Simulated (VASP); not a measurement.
# Cs2TlVF6 (R-3m) in VASP: single point with PBEsol+U

Aim: the single point of Cs2TlVF6 with PBEsol+U.

All numbers are computed with VASP 6.6.1; they aren't measurements. Logs are shortened: lines on timing, memory, paths and dates and some standing lists are left out, and cuts for length are marked.

### Step 1. The cell of the first run

The structure is trigonal, space group R-3m (No. 166). The conventional cell has a = 6.481 Å, b = 6.481 Å, c = 16.040 Å, α = 90.00°, β = 90.00°, γ = 120.00°. Within 4.3 Å of Cs (site symmetry 3m) lie 12 F at 3.26 to 3.30 Å and 4 V at 3.97 to 4.03 Å and 4 Tl at 3.98 to 3.99 Å. Within 2.6 Å of V (site symmetry -3m) lie 6 F at 1.95 Å. Within 3.5 Å of Tl (site symmetry -3m) lie 6 F at 2.64 Å. F (site symmetry m) has 1 V at 1.95 Å and 1 Tl at 2.64 Å and 4 F at 2.76 to 2.77 Å within 2.8 Å.

### Step 2. Single point, PBEsol+U, collinear spin, ferromagnetic start

INCAR

```
SYSTEM = Cs2TlVF6
  PREC = Accurate
  ENCUT = 520
  EDIFF = 1E-6
  ISMEAR = -1
  SIGMA = 0.1
  LREAL = .False.
  LASPH = .True.
  NELM = 150
  ALGO = Normal
  ISIF = 2
  LWAVE = .False.
  LCHARG = .True.
  ISPIN = 2
  MAGMOM = 0 0 1.5 0 0 0 0 0 0 0
  LORBIT = 11
  LMAXMIX = 4
  LDAU = .True.
  LDAUTYPE = 2
  LDAUL = -1 2 -1 -1
  LDAUU = 0 4 0 0
  LDAUJ = 0 0 0 0
  LDAUPRINT = 1
  GGA = PS
  LELF = .True.
  LVHAR = .True.
  NBANDS = 58
```

KPOINTS

```
Automatic mesh
0
Gamma
  4 4 4
  0 0 0
```

POSCAR

```
Cs2TlVF6
1.0
    0.0314422747      4.6144970324      4.6144970324
    4.6144970324      0.0314422747      4.6144970324
    4.6144970324      4.6144970324      0.0314422747
Cs V Tl F
2 1 1 6
Direct
    0.2511686783      0.2511686783      0.2511686783
    0.7488313217      0.7488313217      0.7488313217
    0.0000000000      0.0000000000      0.0000000000
    0.5000000000      0.5000000000      0.5000000000
    0.7872623444      0.2125438503      0.2125438503
    0.2125438503      0.7872623444      0.2125438503
    0.2127376556      0.7874561497      0.7874561497
    0.7874561497      0.2127376556      0.7874561497
    0.2125438503      0.2125438503      0.7872623444
    0.7874561497      0.7874561497      0.2127376556
```

Potentials or basis: VASP PAW PBE potentials, release 64 (Cs_sv, V_sv, Tl_d, F).

Command:

```console
> cat potpaw_PBE.64/Cs_sv/POTCAR potpaw_PBE.64/V_sv/POTCAR potpaw_PBE.64/Tl_d/POTCAR potpaw_PBE.64/F/POTCAR > POTCAR
> mpirun -np 1 vasp_std > vasp.out
```

OUTCAR:

```text
SYSTEM = Cs2TlVF6
   PREC = Accurate
   ENCUT = 520
   EDIFF = 1E-6
   ISMEAR = -1
   LREAL = .False.
   LASPH = .True.
   NELM = 150
   ISIF = 2
   ISPIN = 2
   LORBIT = 11
   GGA = PS

 ion  position               nearest neighbor table
   1  0.251  0.251  0.251-
   2  0.749  0.749  0.749-
   3  0.000  0.000  0.000-   5 1.95   6 1.95   7 1.95   8 1.95   9 1.95  10 1.95
   4  0.500  0.500  0.500-   5 2.64   6 2.64   7 2.64   8 2.64   9 2.64  10 2.64
   5  0.787  0.213  0.213-   3 1.95   4 2.64
   6  0.213  0.787  0.213-   3 1.95   4 2.64
   7  0.213  0.787  0.787-   3 1.95   4 2.64
   8  0.787  0.213  0.787-   3 1.95   4 2.64
   9  0.213  0.213  0.787-   3 1.95   4 2.64
  10  0.787  0.787  0.213-   3 1.95   4 2.64

  LATTYP: Found a trigonal (rhomboedric) cell.
 ALAT       =     6.5259600321
 COS(alpha) =     0.5068020383

  Lattice vectors:

 A1 = (   0.0314422747,   4.6144970324,   4.6144970324)
 A2 = (   4.6144970324,   0.0314422747,   4.6144970324)
 A3 = (   4.6144970324,   4.6144970324,   0.0314422747)

Analysis of symmetry for initial positions (statically):
=====================================================================
 Subroutine PRICEL returns:
 Original cell was already a primitive cell.

 Routine SETGRP: Setting up the symmetry group for a
 trigonal (rhombohedral) supercell.

 Subroutine GETGRP returns: Found 12 space group operations
 (whereof 12 operations were pure point group operations)
 out of a pool of 12 trial point group operations.

The static configuration has the point symmetry D_3d.

Analysis of symmetry for dynamics (positions and initial velocities):
=====================================================================
 Subroutine PRICEL returns:
 Original cell was already a primitive cell.

 Routine SETGRP: Setting up the symmetry group for a
 trigonal (rhombohedral) supercell.

 Subroutine GETGRP returns: Found 12 space group operations
 (whereof 12 operations were pure point group operations)
 out of a pool of 12 trial point group operations.

The dynamic configuration has the point symmetry D_3d.

Analysis of structural, dynamic, and magnetic symmetry:
=====================================================================
 Subroutine PRICEL returns:
 Original cell was already a primitive cell.

 Routine SETGRP: Setting up the symmetry group for a
 trigonal (rhombohedral) supercell.

 Subroutine GETGRP returns: Found 12 space group operations
 (whereof 12 operations were pure point group operations)
 out of a pool of 12 trial point group operations.

The overall configuration has the point symmetry D_3d.

 Subroutine INISYM returns: Found 12 space group operations
 (whereof 12 operations are pure point group operations),
 and found     1 'primitive' translations

----------------------------------------------------------------------------------------

                                     Primitive cell

  volume of cell :     194.5098

  direct lattice vectors                    reciprocal lattice vectors
     0.031442275  4.614497032  4.614497032    -0.109467963  0.108727117  0.108727117
     4.614497032  0.031442275  4.614497032     0.108727117 -0.109467963  0.108727117
     4.614497032  4.614497032  0.031442275     0.108727117  0.108727117 -0.109467963

  length of vectors
     6.525960032  6.525960032  6.525960032     0.188749588  0.188749588  0.188749588

  position of ions in fractional coordinates (direct lattice)
     0.251168678  0.251168678  0.251168678
     0.748831322  0.748831322  0.748831322
     0.000000000  0.000000000  0.000000000
     0.500000000  0.500000000  0.500000000
     0.787262344  0.212543850  0.212543850
     0.212543850  0.787262344  0.212543850
     0.212737656  0.787456150  0.787456150
     0.787456150  0.212737656  0.787456150
     0.212543850  0.212543850  0.787262344
     0.787456150  0.787456150  0.212737656

  ion indices of the primitive-cell ions
   primitive index   ion index
                 1           1
                 2           2
                 3           3
                 4           4
                 5           5
                 6           6
                 7           7
                 8           8
                 9           9
                10          10

----------------------------------------------------------------------------------------

 KPOINTS: Automatic mesh

Automatic generation of k-mesh.
[... 69 lines left out ...]
   ISMEAR =    -1;   SIGMA  =   0.10  broadening in eV -4-tet -1-fermi 0-gaus
   EFERMI_NEDOS =   21; number of points for ismear=-14 and -15
   IALGO  =     38    algorithm
   IMIX   =      4    mixing-type and parameters
     AMIX     =   0.40;   BMIX     =  1.00
     AMIX_MAG =   1.60;   BMIX_MAG =  1.00
  volume/ion in A,a.u.               =      19.45       131.26
  Fermi-wavevector in a.u.,A,eV,Ry     =   1.247174  2.356818 21.163095  1.555444
  Thomas-Fermi vector in A             =   2.381318
   LORBIT       =     11    0 simple, 1 ext, 2 COOP (PROOUT), +10 PAW based schemes
 LDA+U is selected, type is set to LDAUTYPE =  2
   angular momentum for each species LDAUL =    -1    2   -1   -1
   U (eV)           for each species LDAUU =   0.0  4.0  0.0  0.0
   J (eV)           for each species LDAUJ =   0.0  0.0  0.0  0.0
   GGA     = PS    functional components
   LHFCALC =     F    Hartree Fock is set to
   AEXX    =    0.0000 exact exchange contribution
   IVDW    =     0    specifies the selected vdW correction
   LEPSILON=     F    determine dielectric tensor
   LRPA    =     F    only Hartree local field effects (RPA)
 spin polarized calculation
  energy-cutoff  :      520.00
  volume of cell :      194.51
 maximum number of plane-waves:      5253
 NGX is ok and might be reduce to    50
   NGX = 25   NGY = 25   NGZ = 25

atom =   3  type =  2  l = 2

 onsite density matrix

spin component  1

  0.6459 -0.2881 -0.0707 -0.2881 -0.0000
 -0.2881  0.6459  0.0353 -0.2881 -0.0612
 -0.0707  0.0353  0.2145  0.0353  0.0000
 -0.2881 -0.2881  0.0353  0.6459  0.0612
 -0.0000 -0.0612  0.0000  0.0612  0.2145

spin component  2

  0.0469  0.0035 -0.0015  0.0035  0.0000
  0.0035  0.0469  0.0008  0.0035 -0.0013
 -0.0015  0.0008  0.1741  0.0008  0.0000
  0.0035  0.0035  0.0008  0.0469  0.0013
  0.0000 -0.0013  0.0000  0.0013  0.1741

 occupancies and eigenvectors

  o =  0.0434  v =  0.0000  0.0000  0.0000  0.0000  0.0000  0.7778 -0.6037  0.0134 -0.1741 -0.0043      0.0000  0.0000  0.0000  0.0000  0.0000  0.0000  0.0000  0.0000  0.0000  0.0000
  o =  0.0434  v =  0.0000  0.0000  0.0000  0.0000  0.0000 -0.2480 -0.5496 -0.0043  0.7976 -0.0134      0.0000  0.0000  0.0000  0.0000  0.0000  0.0000  0.0000  0.0000  0.0000  0.0000
  o =  0.0540  v =  0.0000  0.0000  0.0000  0.0000  0.0000  0.5774  0.5774 -0.0000  0.5774  0.0000      0.0000  0.0000  0.0000  0.0000  0.0000  0.0000  0.0000  0.0000  0.0000  0.0000
  o =  0.0697  v = -0.5774 -0.5774 -0.0000 -0.5774 -0.0000  0.0000  0.0000  0.0000  0.0000  0.0000      0.0000  0.0000  0.0000  0.0000  0.0000  0.0000  0.0000  0.0000  0.0000  0.0000
  o =  0.1742  v =  0.0000  0.0000  0.0000  0.0000  0.0000 -0.0115  0.0058  0.9999  0.0058  0.0000      0.0000  0.0000  0.0000  0.0000  0.0000  0.0000  0.0000  0.0000  0.0000  0.0000
  o =  0.1742  v =  0.0000  0.0000  0.0000  0.0000  0.0000  0.0000 -0.0100 -0.0000  0.0100  0.9999      0.0000  0.0000  0.0000  0.0000  0.0000  0.0000  0.0000  0.0000  0.0000  0.0000
  o =  0.2042  v =  0.0961 -0.0491  0.9930 -0.0470 -0.0123  0.0000  0.0000  0.0000  0.0000  0.0000      0.0000  0.0000  0.0000  0.0000  0.0000  0.0000  0.0000  0.0000  0.0000  0.0000
  o =  0.2042  v =  0.0012  0.0827  0.0123 -0.0838  0.9930  0.0000  0.0000  0.0000  0.0000  0.0000      0.0000  0.0000  0.0000  0.0000  0.0000  0.0000  0.0000  0.0000  0.0000  0.0000
  o =  0.9443  v =  0.3002  0.5022 -0.0436 -0.8024 -0.1094  0.0000  0.0000  0.0000  0.0000  0.0000      0.0000  0.0000  0.0000  0.0000  0.0000  0.0000  0.0000  0.0000  0.0000  0.0000
  o =  0.9443  v =  0.7532 -0.6366 -0.1094 -0.1166  0.0436  0.0000  0.0000  0.0000  0.0000  0.0000      0.0000  0.0000  0.0000  0.0000  0.0000  0.0000  0.0000  0.0000  0.0000  0.0000

 number of electron      85.9999985 magnetization       1.9998355

 Free energy of the ion-electron system (eV)
  ---------------------------------------------------
  ext. energy  EPLUGINS =         0.00000000
  ---------------------------------------------------
  free energy    TOTEN  =       -50.41254251 eV

  energy without entropy =      -50.41254125  energy(sigma->0) =      -50.41254188

 E-fermi :   2.7738     XC(G=0):  -9.3162

 val. band max:        1.2661144148   @ k =   0.5000   0.5000  -0.0000
 cond. band min:       4.2043024544   @ k =   0.5000   0.5000   0.5000
 fundamental gap:      2.9381880396
 Fermi energy:         2.7738081289

 spin component 1

 k-point     1 :       0.0000    0.0000    0.0000
  band No.  band energies     occupation
      1     -63.0610      1.00000
      2     -37.2802      1.00000
      3     -36.9022      1.00000
      4     -36.9022      1.00000
      5     -20.9212      1.00000
      6     -20.4974      1.00000
[... 743 lines left out ...]
     54       8.6182      0.00000
     55       8.6740      0.00000
 Fermi energy:         2.7738081289

 spin component 2

 k-point     1 :       0.0000    0.0000    0.0000
  band No.  band energies     occupation
      1     -61.1433      1.00000
      2     -35.8243      1.00000
      3     -34.8094      1.00000
      4     -34.8094      1.00000
      5     -20.8997      1.00000
      6     -20.4819      1.00000
[... 743 lines left out ...]
     54       8.6234      0.00000
     55       8.6973      0.00000
 [bands above 55 left out]

------------------------ aborting loop because EDIFF is reached ----------------------------------------

  FORCE on cell =-STRESS in cart. coord.  units (eV):
  Direction    XX          YY          ZZ          XY          YZ          ZX
  --------------------------------------------------------------------------------------
  -------------------------------------------------------------------------------------
  Total        0.6394334      0.6394334      0.6394334     -0.0270376     -0.0270376     -0.0270376
  in kB        5.2670124      5.2670124      5.2670124     -0.2227083     -0.2227083     -0.2227083
  external PRESSURE =       5.2670124 kB  Pullay stress =       0.0000000 kB

 VOLUME and BASIS-vectors are now :
 -----------------------------------------------------------------------------
  energy-cutoff  :      520.00
  volume of cell :      194.51
      direct lattice vectors                 reciprocal lattice vectors
     0.031442275  4.614497032  4.614497032    -0.109467963  0.108727117  0.108727117
     4.614497032  0.031442275  4.614497032     0.108727117 -0.109467963  0.108727117
     4.614497032  4.614497032  0.031442275     0.108727117  0.108727117 -0.109467963

 POSITION                                       TOTAL-FORCE (eV/Angst)
 -----------------------------------------------------------------------------------
      2.32593      2.32593      2.32593        -0.001787     -0.001787     -0.001787
      6.93450      6.93450      6.93450         0.001787      0.001787      0.001787
      0.00000      0.00000      0.00000        -0.000000     -0.000000     -0.000000
      4.63022      4.63022      4.63022        -0.000000     -0.000000      0.000000
      1.98632      4.62029      4.62029         0.212252     -0.004257     -0.004257
      4.62029      1.98632      4.62029        -0.004257      0.212252     -0.004257
      7.27412      4.64015      4.64015        -0.212252      0.004257      0.004257
      4.64015      7.27412      4.64015         0.004257     -0.212252      0.004257
      4.62029      4.62029      1.98632        -0.004257     -0.004257      0.212252
      4.64015      4.64015      7.27412         0.004257      0.004257     -0.212252
 -----------------------------------------------------------------------------------
    total drift:                                0.000000      0.000000      0.000000

  FREE ENERGIE OF THE ION-ELECTRON SYSTEM (eV)
  ---------------------------------------------------
  free  energy   TOTEN  =       -50.4125425092 eV

  energy  without entropy=      -50.4125412540  energy(sigma->0) =      -50.41254188

 total charge

# of ion       s       p       d       tot
------------------------------------------
    1        1.842   4.702   0.022   6.566
    2        1.842   4.702   0.022   6.566
    3        2.218   6.235   2.828  11.282
    4        1.320   0.120   9.688  11.127
    5        1.735   4.343   0.000   6.079
    6        1.735   4.343   0.000   6.079
    7        1.735   4.343   0.000   6.079
    8        1.735   4.343   0.000   6.079
    9        1.735   4.343   0.000   6.079
   10        1.735   4.343   0.000   6.079
--------------------------------------------------
tot         17.634  41.819  12.560  72.013

 magnetization (x)

# of ion       s       p       d       tot
------------------------------------------
    1        0.000  -0.000   0.000   0.000
    2        0.000  -0.000   0.000   0.000
    3        0.012   0.013   1.873   1.898
    4       -0.002  -0.000  -0.000  -0.003
    5       -0.000   0.002   0.000   0.002
    6       -0.000   0.002   0.000   0.002
    7       -0.000   0.002   0.000   0.002
    8       -0.000   0.002   0.000   0.002
    9       -0.000   0.002   0.000   0.002
   10       -0.000   0.002   0.000   0.002
--------------------------------------------------
tot          0.009   0.024   1.873   1.906
```

It took 9.3 min on 1 thread of AMD EPYC 7R13 (Zen 3), shared host; peak memory 0.56 GiB.

What came out:

```yaml
Free_energy: -50.4125 eV
Pressure: 0.5 GPa
Largest_force: 0.212 eV/Å
Band_gap_on_the_k_mesh: 2.94 eV (least direct gap 2.98 eV)
Net_moment: 2.00 μB per cell
Site_moments: Cs +0.00; V +1.90; Tl -0.00; F +0.00 μB
Valence_electrons_inside_the_program's_atomic_spheres: Cs 6.57; V 11.28; Tl 11.13; F 6.08
```

Forces in eV/Å, atoms in the order of the input:
```
Cs  -0.002 -0.002 -0.002
Cs   0.002  0.002  0.002
V    0.000  0.000  0.000
Tl   0.000  0.000  0.000
F    0.212 -0.004 -0.004
F   -0.004  0.212 -0.004
F   -0.212  0.004  0.004
F    0.004 -0.212  0.004
F   -0.004 -0.004  0.212
F    0.004  0.004 -0.212
```

Eigenvalues of the final occupation matrices:
| site | spin | trace | eigenvalues |
| --- | --- | --- | --- |
| site 3 d | 1 | 2.37 | 0.07 0.20 0.20 0.94 0.94 |
| site 3 d | 2 | 0.49 | 0.04 0.04 0.05 0.17 0.17 |

Caveat: the PAW data sets were made with another functional, which shifts forces and pressure a little; spin-orbit coupling is left out, which moves the levels of the heavy elements. The state reached can hang on the start; a lower one may exist.
